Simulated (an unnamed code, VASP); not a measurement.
# Cs (bcc) in two plane-wave programs

Wanted: the spread between two codes on one cell, functional and k mesh. The cell is taken from a series of runs on this material, whose earlier steps may have relaxed, scaled, displaced or heated it; both programs get it as it stands.

Main program and level: unnamed code; plane waves, with VASP 6.6.1 beside it; PBE.

## 1. Starting point

It takes space group Im-3m (No. 229, cubic). The conventional cell has a = 6.045 Å, b = 6.045 Å, c = 6.045 Å, α = 90.00°, β = 90.00°, γ = 90.00°.

As a file:

```cif
data_structure
_symmetry_space_group_name_H-M 'Im-3m'
_symmetry_Int_Tables_number 229
_cell_length_a 6.0450
_cell_length_b 6.0450
_cell_length_c 6.0450
_cell_angle_alpha 90.000
_cell_angle_beta 90.000
_cell_angle_gamma 90.000
_cell_volume 220.90
loop_
_atom_site_label
_atom_site_type_symbol
_atom_site_symmetry_multiplicity
_atom_site_Wyckoff_symbol
_atom_site_fract_x
_atom_site_fract_y
_atom_site_fract_z
_atom_site_occupancy
Cs1 Cs 2 a 0.00000 0.00000 0.00000 1
```

## 2. VASP: relaxation of cell and atoms, PBE

The relaxed volume is the usual yardstick between codes: in a stiff, nearly cubic crystal its relative difference is about their pressure difference at one cell divided by the bulk modulus.

Lines of VASP's logs that name or quote its potential files are left out.

INCAR

```
PREC = Accurate
ENCUT = 600
EDIFF = 1E-6
ISMEAR = -1
SIGMA = 0.05
LREAL = F
LASPH = T
NELM = 60
ALGO = Normal
ISIF = 3
LWAVE = F
LCHARG = F
GGA = PE
IBRION = 2
NSW = 80
EDIFFG = -0.01
```

POSCAR

```
Cs
1.0
   -3.0225000000      3.0225000000      3.0225000000
    3.0225000000     -3.0225000000      3.0225000000
    3.0225000000      3.0225000000     -3.0225000000
Cs
1
Direct
    0.0000000000      0.0000000000      0.0000000000
```

KPOINTS

```
Automatic mesh
0
Gamma
  9 9 9
```

PAW data sets: Cs_sv (PBE family, release 64).

Command:

```
$ mpirun -np 1 vasp_std > vasp.out
```

Numbers of over 12 decimals in the logs are rounded to 6 here.

The program printed:

```text
[banner, memory and clock lines left out]
POSCAR found type information on POSCAR Cs
 POSCAR found :  1 types and       1 ions
 LDA part: xc-table for (Slater+PW92), standard interpolation
 POSCAR, INCAR and KPOINTS ok, starting setup
 FFT: planning ... GRIDC
 FFT: planning ... GRID_SOFT
 FFT: planning ... GRID
 WAVECAR not read
 entering main loop
N       E                     dE             d eps       ncg     rms          rms(c)
DAV:   1     0.575520888587E+02    0.57552E+02   -0.32521E+03   560   0.875E+02
DAV:   2     0.382414486115E+01   -0.53728E+02   -0.52346E+02   816   0.128E+02
DAV:   3    -0.793846938468E+00   -0.46180E+01   -0.46176E+01   560   0.468E+01
DAV:   4    -0.853857458229E+00   -0.60011E-01   -0.60010E-01   992   0.655E+00
DAV:   5    -0.853942612955E+00   -0.85155E-04   -0.85153E-04   704   0.155E-01    0.133E-01
DAV:   6    -0.854201717860E+00   -0.25910E-03   -0.15953E-03   920   0.233E-01    0.894E-02
DAV:   7    -0.854998493042E+00   -0.79678E-03   -0.36413E-03   664   0.370E-01    0.383E-02
DAV:   8    -0.855113029768E+00   -0.11454E-03   -0.14471E-04   864   0.965E-02    0.433E-03
DAV:   9    -0.855114838495E+00   -0.18087E-05   -0.31966E-06   920   0.113E-02    0.286E-03
DAV:  10    -0.855114285303E+00    0.55319E-06   -0.78609E-07   856   0.542E-03
   1 F= -.85511429E+00 E0= -.85023059E+00  d E =-.855114E+00
[...]
2 F= -.85595408E+00 E0= -.85108778E+00  d E =-.839792E-03
[...]
3 F= -.85721874E+00 E0= -.85239318E+00  d E =-.210446E-02
       N       E                     dE             d eps       ncg     rms          rms(c)
DAV:   1    -0.860478230123E+00   -0.32596E-02   -0.71106E-02   560   0.173E+00    0.232E-01
DAV:   2    -0.858042189201E+00    0.24360E-02   -0.32907E-03   560   0.366E-01    0.107E-01
DAV:   3    -0.857261163389E+00    0.78103E-03   -0.29211E-03   600   0.325E-01    0.222E-02
DAV:   4    -0.857254610906E+00    0.65525E-05   -0.11475E-05   680   0.302E-02    0.101E-02
DAV:   5    -0.857251835001E+00    0.27759E-05   -0.29965E-06   712   0.123E-02    0.199E-03
DAV:   6    -0.857252787100E+00   -0.95210E-06   -0.14379E-07   368   0.355E-03
   4 F= -.85725279E+00 E0= -.85243392E+00  d E =-.213850E-02
[... lines that VASP prints between these steps are left out, but for these:]
 ZBRENT: can't locate minimum, use default step
 ZBRENT: extrapolating
 reached required accuracy - stopping structural energy minimisation
```

OUTCAR, selected parts (step 2):

```text
 ion  position               nearest neighbor table
   1  0.000  0.000  0.000-

----------------------------------------------------------------------------------------

  volume of cell :     110.4483

  direct lattice vectors                    reciprocal lattice vectors
    -3.022500000  3.022500000  3.022500000     0.000000000  0.165425972  0.165425972
     3.022500000 -3.022500000  3.022500000     0.165425972  0.000000000  0.165425972
     3.022500000  3.022500000 -3.022500000     0.165425972  0.165425972  0.000000000

 Following reciprocal coordinates:
            Coordinates               Weight
  0.000000  0.000000  0.000000      1.000000
  0.111111  0.000000  0.000000     12.000000
  0.222222  0.000000  0.000000     12.000000
  0.333333  0.000000  0.000000     12.000000
  0.444444  0.000000  0.000000     12.000000
  0.111111  0.111111  0.000000     24.000000
  0.222222  0.111111  0.000000     48.000000
  0.333333  0.111111 -0.000000     48.000000
  0.444444  0.111111 -0.000000     24.000000
  0.222222  0.222222  0.000000     24.000000
  0.333333  0.222222  0.000000     48.000000
  0.333333  0.333333  0.000000      8.000000
  0.111111  0.111111  0.111111      8.000000
  0.222222  0.111111  0.111111     24.000000
  0.333333  0.111111  0.111111     24.000000
 -0.111111  0.111111  0.111111      6.000000
  0.222222  0.222222  0.111111     24.000000
  0.333333  0.222222  0.111111     24.000000
 -0.222222  0.222222  0.111111     24.000000
 -0.333333  0.333333  0.111111     24.000000
 -0.222222  0.333333  0.111111     24.000000
 -0.444444  0.444444  0.111111     24.000000
 -0.333333  0.444444  0.111111     48.000000
 -0.444444 -0.444444  0.111111     24.000000
 [... further k-points ...]
   k-points           NKPTS =     35   k-points in BZ     NKDIM =     35   number of bands    NBANDS=      8
   number of dos      NEDOS =    301   number of ions     NIONS =      1
   total plane-waves  NPLWV =  74088
   dimension x,y,z NGX =    42 NGY =   42 NGZ =   42
   dimension x,y,z NGXF=    84 NGYF=   84 NGZF=   84
   ions per type =               1
[...]
band No.  band energies     occupation
      1     -23.4447      2.00000
      2     -10.2474      2.00000
      3     -10.2103      2.00000
      4     -10.1922      2.00000
      5      -0.7316      2.00000
      6       2.2853      0.00000
      7       2.4756      0.00000
      8       3.4339      0.00000

 k-point     4 :       0.3333    0.0000    0.0000
  band No.  band energies     occupation
      1     -23.4426      2.00000
      2     -10.2911      2.00000
      3     -10.2249      2.00000
      4     -10.1923      2.00000
      5      -0.1835      1.99999
      6       1.7642      0.00000
      7       2.2225      0.00000
      8       3.6801      0.00000

 k-point     5 :       0.4444    0.0000    0.0000
  band No.  band energies     occupation
      1     -23.4413      2.00000
      2     -10.3190      2.00000
      3     -10.2344      2.00000
      4     -10.1923      2.00000
      5       0.3518      1.59944
      6       1.3598      0.00000
      7       2.0828      0.00000
      8       3.6140      0.00000

 k-point     6 :       0.1111    0.1111    0.0000
  band No.  band energies     occupation
      1     -23.4453      2.00000
      2     -10.2351      2.00000
      3     -10.2031      2.00000
      4     -10.1959      2.00000
      5      -0.8532      2.00000
      6       2.4629      0.00000
      7       2.5336      0.00000
      8       3.3029      0.00000

 [... further k-points ...]

------------------------ aborting loop because EDIFF is reached ----------------------------------------

  FORCE on cell =-STRESS in cart. coord.  units (eV):
  Direction    XX          YY          ZZ          XY          YZ          ZX
  --------------------------------------------------------------------------------------
  augment   -14.18219   -14.18219   -14.18219     0.00000     0.00000     0.00000
  -------------------------------------------------------------------------------------
  Total       -0.0006158     -0.0006158     -0.0006158     -0.0000000      0.0000000      0.0000000
  in kB       -0.0084610     -0.0084610     -0.0084610     -0.0000000      0.0000000      0.0000000
  external PRESSURE =      -0.0084610 kB  Pullay stress =       0.0000000 kB

 VOLUME and BASIS-vectors are now :
 -----------------------------------------------------------------------------
  energy-cutoff  :      600.00
  volume of cell :      116.60
      direct lattice vectors                 reciprocal lattice vectors
    -3.077600191  3.077600191  3.077600191     0.000000000  0.162464248  0.162464248
     3.077600191 -3.077600191  3.077600191     0.162464248  0.000000000  0.162464248
     3.077600191  3.077600191 -3.077600191     0.162464248  0.162464248  0.000000000

 POSITION                                       TOTAL-FORCE (eV/Angst)
 -----------------------------------------------------------------------------------
      3.07760      3.07760     -3.07760         0.000000     -0.000000      0.000000
 -----------------------------------------------------------------------------------
    total drift:                               -0.000000      0.000000     -0.000000

  FREE ENERGIE OF THE ION-ELECTRON SYSTEM (eV)
  ---------------------------------------------------
  free  energy   TOTEN  =        -0.8572527871 eV

  energy  without entropy=       -0.8476150612  energy(sigma->0) =       -0.85243392

 reached required accuracy - stopping structural energy minimisation

[... 18 further parts left out ...]
```

CONTCAR:

```
Cs
   1.00000000000000
    -3.0776001914569426    3.0776001914569426    3.0776001914569426
     3.0776001914569426   -3.0776001914569426    3.0776001914569426
     3.0776001914569426    3.0776001914569426   -3.0776001914569426
  Cs
     1
Direct
     0.0000000000000000    0.0000000000000000    1.0000000000000000
```

## 3. The unnamed code: relaxation of cell and atoms, PBE

The unnamed code runs on its default PAW (the set named soft_2) files.

The same cell, functional, mesh and smearing now go to the unnamed code.

input.yaml

```yaml
crystal:
  lattice:
    - [-3.0225, 3.0225, 3.0225]
    - [3.0225, -3.0225, 3.0225]
    - [3.0225, 3.0225, -3.0225]
  atoms:
    - { symbol: Cs, position: [0.0, 0.0, 0.0] }
basis:
  ecutwfc: 420
  xc_grid: 2
hamiltonian:
  xc: pbe
kpoints:
  mp_grid: { grid: [9, 9, 9] }
scf:
  occupations: { method: fermi_dirac, width: 0.05 }
  max_iter: 150
output:
  forces: true
  stress: true
relax:
  f_tol: 0.01
  max_steps: 60
  cell: {}
checkpoint:
  write: "../pbe.run"
  compress: false
  write_wavefunctions: false
  write_every: 100000
```

Command:

```
$ dft run input.yaml --threads 4 --pin off --max-ram 9420MiB --backend cpu --events-out ev --progress --plain --runs-dir out
```

The program printed:

```text
Engine: dft, aarch64-unknown-linux-gnu
Pseudopotentials: kind: paw
Pseudopotential: Cs, paw, valence charge 9, recommended cutoff 420 eV (normal), Cs.paw
Functional definition: PBE
  parameter kappa = 0.804
  parameter beta = 0.066725
  exchange = pbe_x(kappa = kappa, mu = beta*pi^2/3)
  correlation = pbe_c(beta = beta)
Crystal: 1 atoms, lattice volume = 110.448 Å³
Basis set: ecut = 420 eV, 2171 PW (Γ), exchange–correlation on 72×72×72 points (8 copies of the dense FFT grid, shifted against one another)
Bands: 9, of which v1, the nominal top of the filled ones, is band 5 counted from 1 (4 counted from 0)
Symmetry: 48 space group operations
Space group: Im-3m (ITA 229), of the structure as read, at distance tolerance 4.8e-5 Å
k-points: 35 of 729
Non-local potential: Cs, projectors of the file, l = 0: 3, l = 1: 2, l = 2: 2, l = 3: 2
PAW form: soft (Blöchl's): semilocal exchange-correlation on the pseudo side does not see the compensation charge
PAW one-centre angular grid: Cs, 194 points (default); XC on 64 Gauss nodes
Initial density: superposition of atomic densities (neutral atoms: chi_scale 0, normalization atom), corrected by the library's trained network
Initial wavefunctions: pseudopotential atomic-orbital guess
Functional: x = pbe(κ = 0.804, μ = 0.219515), c = pbe(β = 0.066725)
SCF iter   1: F=—  HF=-5670.768191 eV  |F-HF|=—  |Δ(HF+E_count)|=         —  Δρ=2.10e-4  dr2=2.96e-5  ethr=1.77e-3  ⟨swp⟩=6.0  Hψ=2668  notcnv=0
preconditioner: auto → Kerker (q_TF=auto, 1.796 Å⁻¹)  [metal: Δε(μ)=0.055 eV  Ē_g=2.695 eV  σ=0.050 eV  W_gap=0.26  n_scr=12 (ndim 8)  ℏωp=3.5 eV  f_vac=0.000  D(μ)=1.22/eV (n_scr^D=0)]
SCF iter   2: F=—  HF=-5670.768494 eV  |F-HF|=—  |Δ(HF+E_count)|=   3.03e-4  Δρ=1.29e-4  dr2=2.74e-5  ethr=3.29e-7  ⟨swp⟩=3.5  Hψ=913  notcnv=0
SCF iter   3: F=—  HF=-5670.768508 eV  |F-HF|=—  |Δ(HF+E_count)|=   1.41e-5  Δρ=4.86e-5  dr2=5.92e-6  ethr=3.05e-7  ⟨swp⟩=2.6  Hψ=482  notcnv=0
SCF iter   4: F=—  HF=-5670.768509 eV  |F-HF|=—  |Δ(HF+E_count)|=   5.97e-7  Δρ=1.62e-5  dr2=9.90e-7  ethr=6.58e-8  ⟨swp⟩=1.5  Hψ=334  notcnv=0
SCF iter   5: F=—  HF=-5670.768509 eV  |F-HF|=—  |Δ(HF+E_count)|=   5.02e-8  Δρ=8.46e-6  dr2=1.61e-7  ethr=1.10e-8  ⟨swp⟩=2.0  Hψ=473  notcnv=0
SCF iter   6: F=-5670.768509 eV  HF=-5670.768509 eV  |F-HF|=6.10e-10  |Δ(HF+E_count)|=   4.15e-8  Δρ=1.55e-6  dr2=1.63e-9  ethr=1.11e-9  ⟨swp⟩=4.0  Hψ=932  notcnv=0
SCF 1 converged in 6 iterations: F = -5670.768509 eV  dr2 = 1.63e-9
  greatest PAW one-centre occupation: 0.930 electrons in one spin orbital (limit 2), on the Cs atom at site 0 (counted from 0), in its partial waves of l = 0
relax step   1: F+E_penalty+E_count = -5670.76850904 eV  Δ(F+E_penalty+E_count) = +0.000e0 eV  max|allowed force component| = 0.000e0 eV/Å  Δτ_max = 0.0000 Å  P = +0.120 GPa  Ω = 110.448 Å³  (6 SCF iters, dr2 threshold 1.00e-7 eV, accepted)
[...]
relax step   2: F+E_penalty+E_count = -5670.76883970 eV  Δ(F+E_penalty+E_count) = -3.307e-4 eV  max|allowed force component| = 0.000e0 eV/Å  Δτ_max = 0.0000 Å  P = +0.111 GPa  Ω = 110.907 Å³  energy of the carried Pulay correction = -3.289e-7 eV  (3 SCF iters, dr2 threshold 3.63e-8 eV, accepted)
[...]
relax step   3: F+E_penalty+E_count = -5670.77076575 eV  Δ(F+E_penalty+E_count) = -1.926e-3 eV  max|allowed force component| = 0.000e0 eV/Å  Δτ_max = 0.0000 Å  P = +0.006 GPa  Ω = 116.368 Å³  energy of the carried Pulay correction = -4.141e-6 eV  (5 SCF iters, dr2 threshold 3.06e-8 eV, accepted)
[...]
relax step   4: F+E_penalty+E_count = -5670.77077095 eV  Δ(F+E_penalty+E_count) = -5.197e-6 eV  max|allowed force component| = 0.000e0 eV/Å  Δτ_max = 0.0000 Å  P = +0.006 GPa  Ω = 116.368 Å³  stress off target by 6.36e-3 GPa  SCF on the basis re-selected at this cell (its energy is not comparable with the rows above)  (5 SCF iters)
basis re-selected at this cell: Δ(F+E_penalty+E_count) = -5.197e-6 eV, ΔP = +0.000 GPa vs the last step (what re-selecting the basis moved, of the pressure what is left beyond the Pulay correction that the steps carried, after the strain that the cell walked since its last selection, with what the two solves' SCF thresholds leave and, on support functions, any second-order correction that the steps lacked; it is no measure of the basis error at this ecutwfc). This SCF's stress stands 6.36e-3 GPa from its target on what of the cell is left free (relax.cell.stress_tol is 5.00e-2 GPa) and its largest allowed force component is 0.00e0 eV/Å (relax.f_tol is 1.00e-2 eV/Å): [rest of the remark cut]
SCF converged after 5 iterations
Free energy (F): -5670.770771 eV
Harris-Foulkes:  -5670.770771 eV  (|F-HF|=5.46e-12)
Internal energy: -5670.761126 eV  (E = F + TS)
E sigma→0 (E₀):  -5670.765949 eV
Entropy (-TS):   -0.009645 eV (-9.645 meV/atom)
Fermi energy:    2.180220 eV
--- Per-component energies (eV) ---
  E_band       = -92.666018
  E_kinetic    = 140.715526
  E_local      = -395.824654  (includes V_loc(G=0)·N_el)
  E_nonlocal   = 30.216146
  E_hartree    = 138.779368
  E_xc         = -172.854800
  E_vxc        = -124.511868  (∫ρ·V_xc dr)
  E_paw        = -5066.758207  (= ΣΔE_a)
  E_vpaw       = -20.819892  (= ΣTr[D̂ρ^β])
  E_aug_tail   = -0.000001  (compensation charges beyond the density's cutoff)
  E_ewald      = -345.034502
  E_smearing   = -0.009645  (= −TS)
  E_closure    = 0.000000  (closes the sum)
  Σ components = -5670.770771   (vs F -5670.770771, Δ=0.00e0)
--- Forces (eV/Å), atoms counted from 1 ---
  atom   1  Cs     0.00000000    -0.00000000     0.00000000
  max |Σ_I F_I| component: 1.44e-32 eV/Å
--- Stress (GPa, compression-positive) ---
        0.006359      -0.000000       0.000000
        0.000000       0.006359       0.000000
        0.000000       0.000000       0.006359
  P = ⅓ Tr σ = 0.0064 GPa (0.064 kbar)
--- Relaxed structure (3 steps of the walk, 3 accepted, 1 SCFs on fresh bases) ---
  F+E_penalty+E_count = -5670.77077095 eV   max|allowed force component| = 0.000e0 eV/Å   (the final SCF, on the basis selected at the relaxed cell)
  cell:  # Å, volume = 116.3678 Å³
    - [-3.075560, 3.075560, 3.075560]
    - [3.075560, -3.075560, 3.075560]
    - [3.075560, 3.075560, -3.075560]
  atoms:
    - { symbol: Cs, position: [0.0, 0.0, 0.0] }
```

Elapsed: 12 s, on 4 threads of Arm Neoverse V2, overloaded host.

## 4. Side by side

Known differences besides the potentials themselves: the cutoff is 420 eV in the unnamed code and 600 eV in VASP; the unnamed code adds a Pulay correction to the stress that steers its cell, VASP none. Total energies have different zeros and are not compared.

Compared:

```csv
quantity,unnamed code,VASP,difference
volume (Å³),116.37,116.60,-0.20 %
"edge a after relaxation, in the typed setting (Å)",5.327,5.331,-0.07 %
```

## 5. Results

```
difference in volume (relaxation of cell and atoms, PBE) : -0.20 %
```

In words: The difference in volume is -0.20 % (relaxation of cell and atoms, PBE), within the 1.2 % picked in this series as the mark of a large difference, as far as the stopping tolerances let one tell. Such differences can come from data sets, numerical settings and the points named under the comparisons, not from the functional's error against experiment.

[Lines on the potential files, build, host, timing and source positions are cut from VASP's logs without a mark.]

[Logs are printed without paths, hosts, clocks, repeated set-up lines and the standing remarks that a program may print on its own settings, such as how far it seeks lower states.]

[Hosts, paths, dates, database ids (printed as entryN), source tags and the programs' standing remarks are cut or masked in the printed files.]

[VASP runs that did not converge can be left out without a line of their own.]
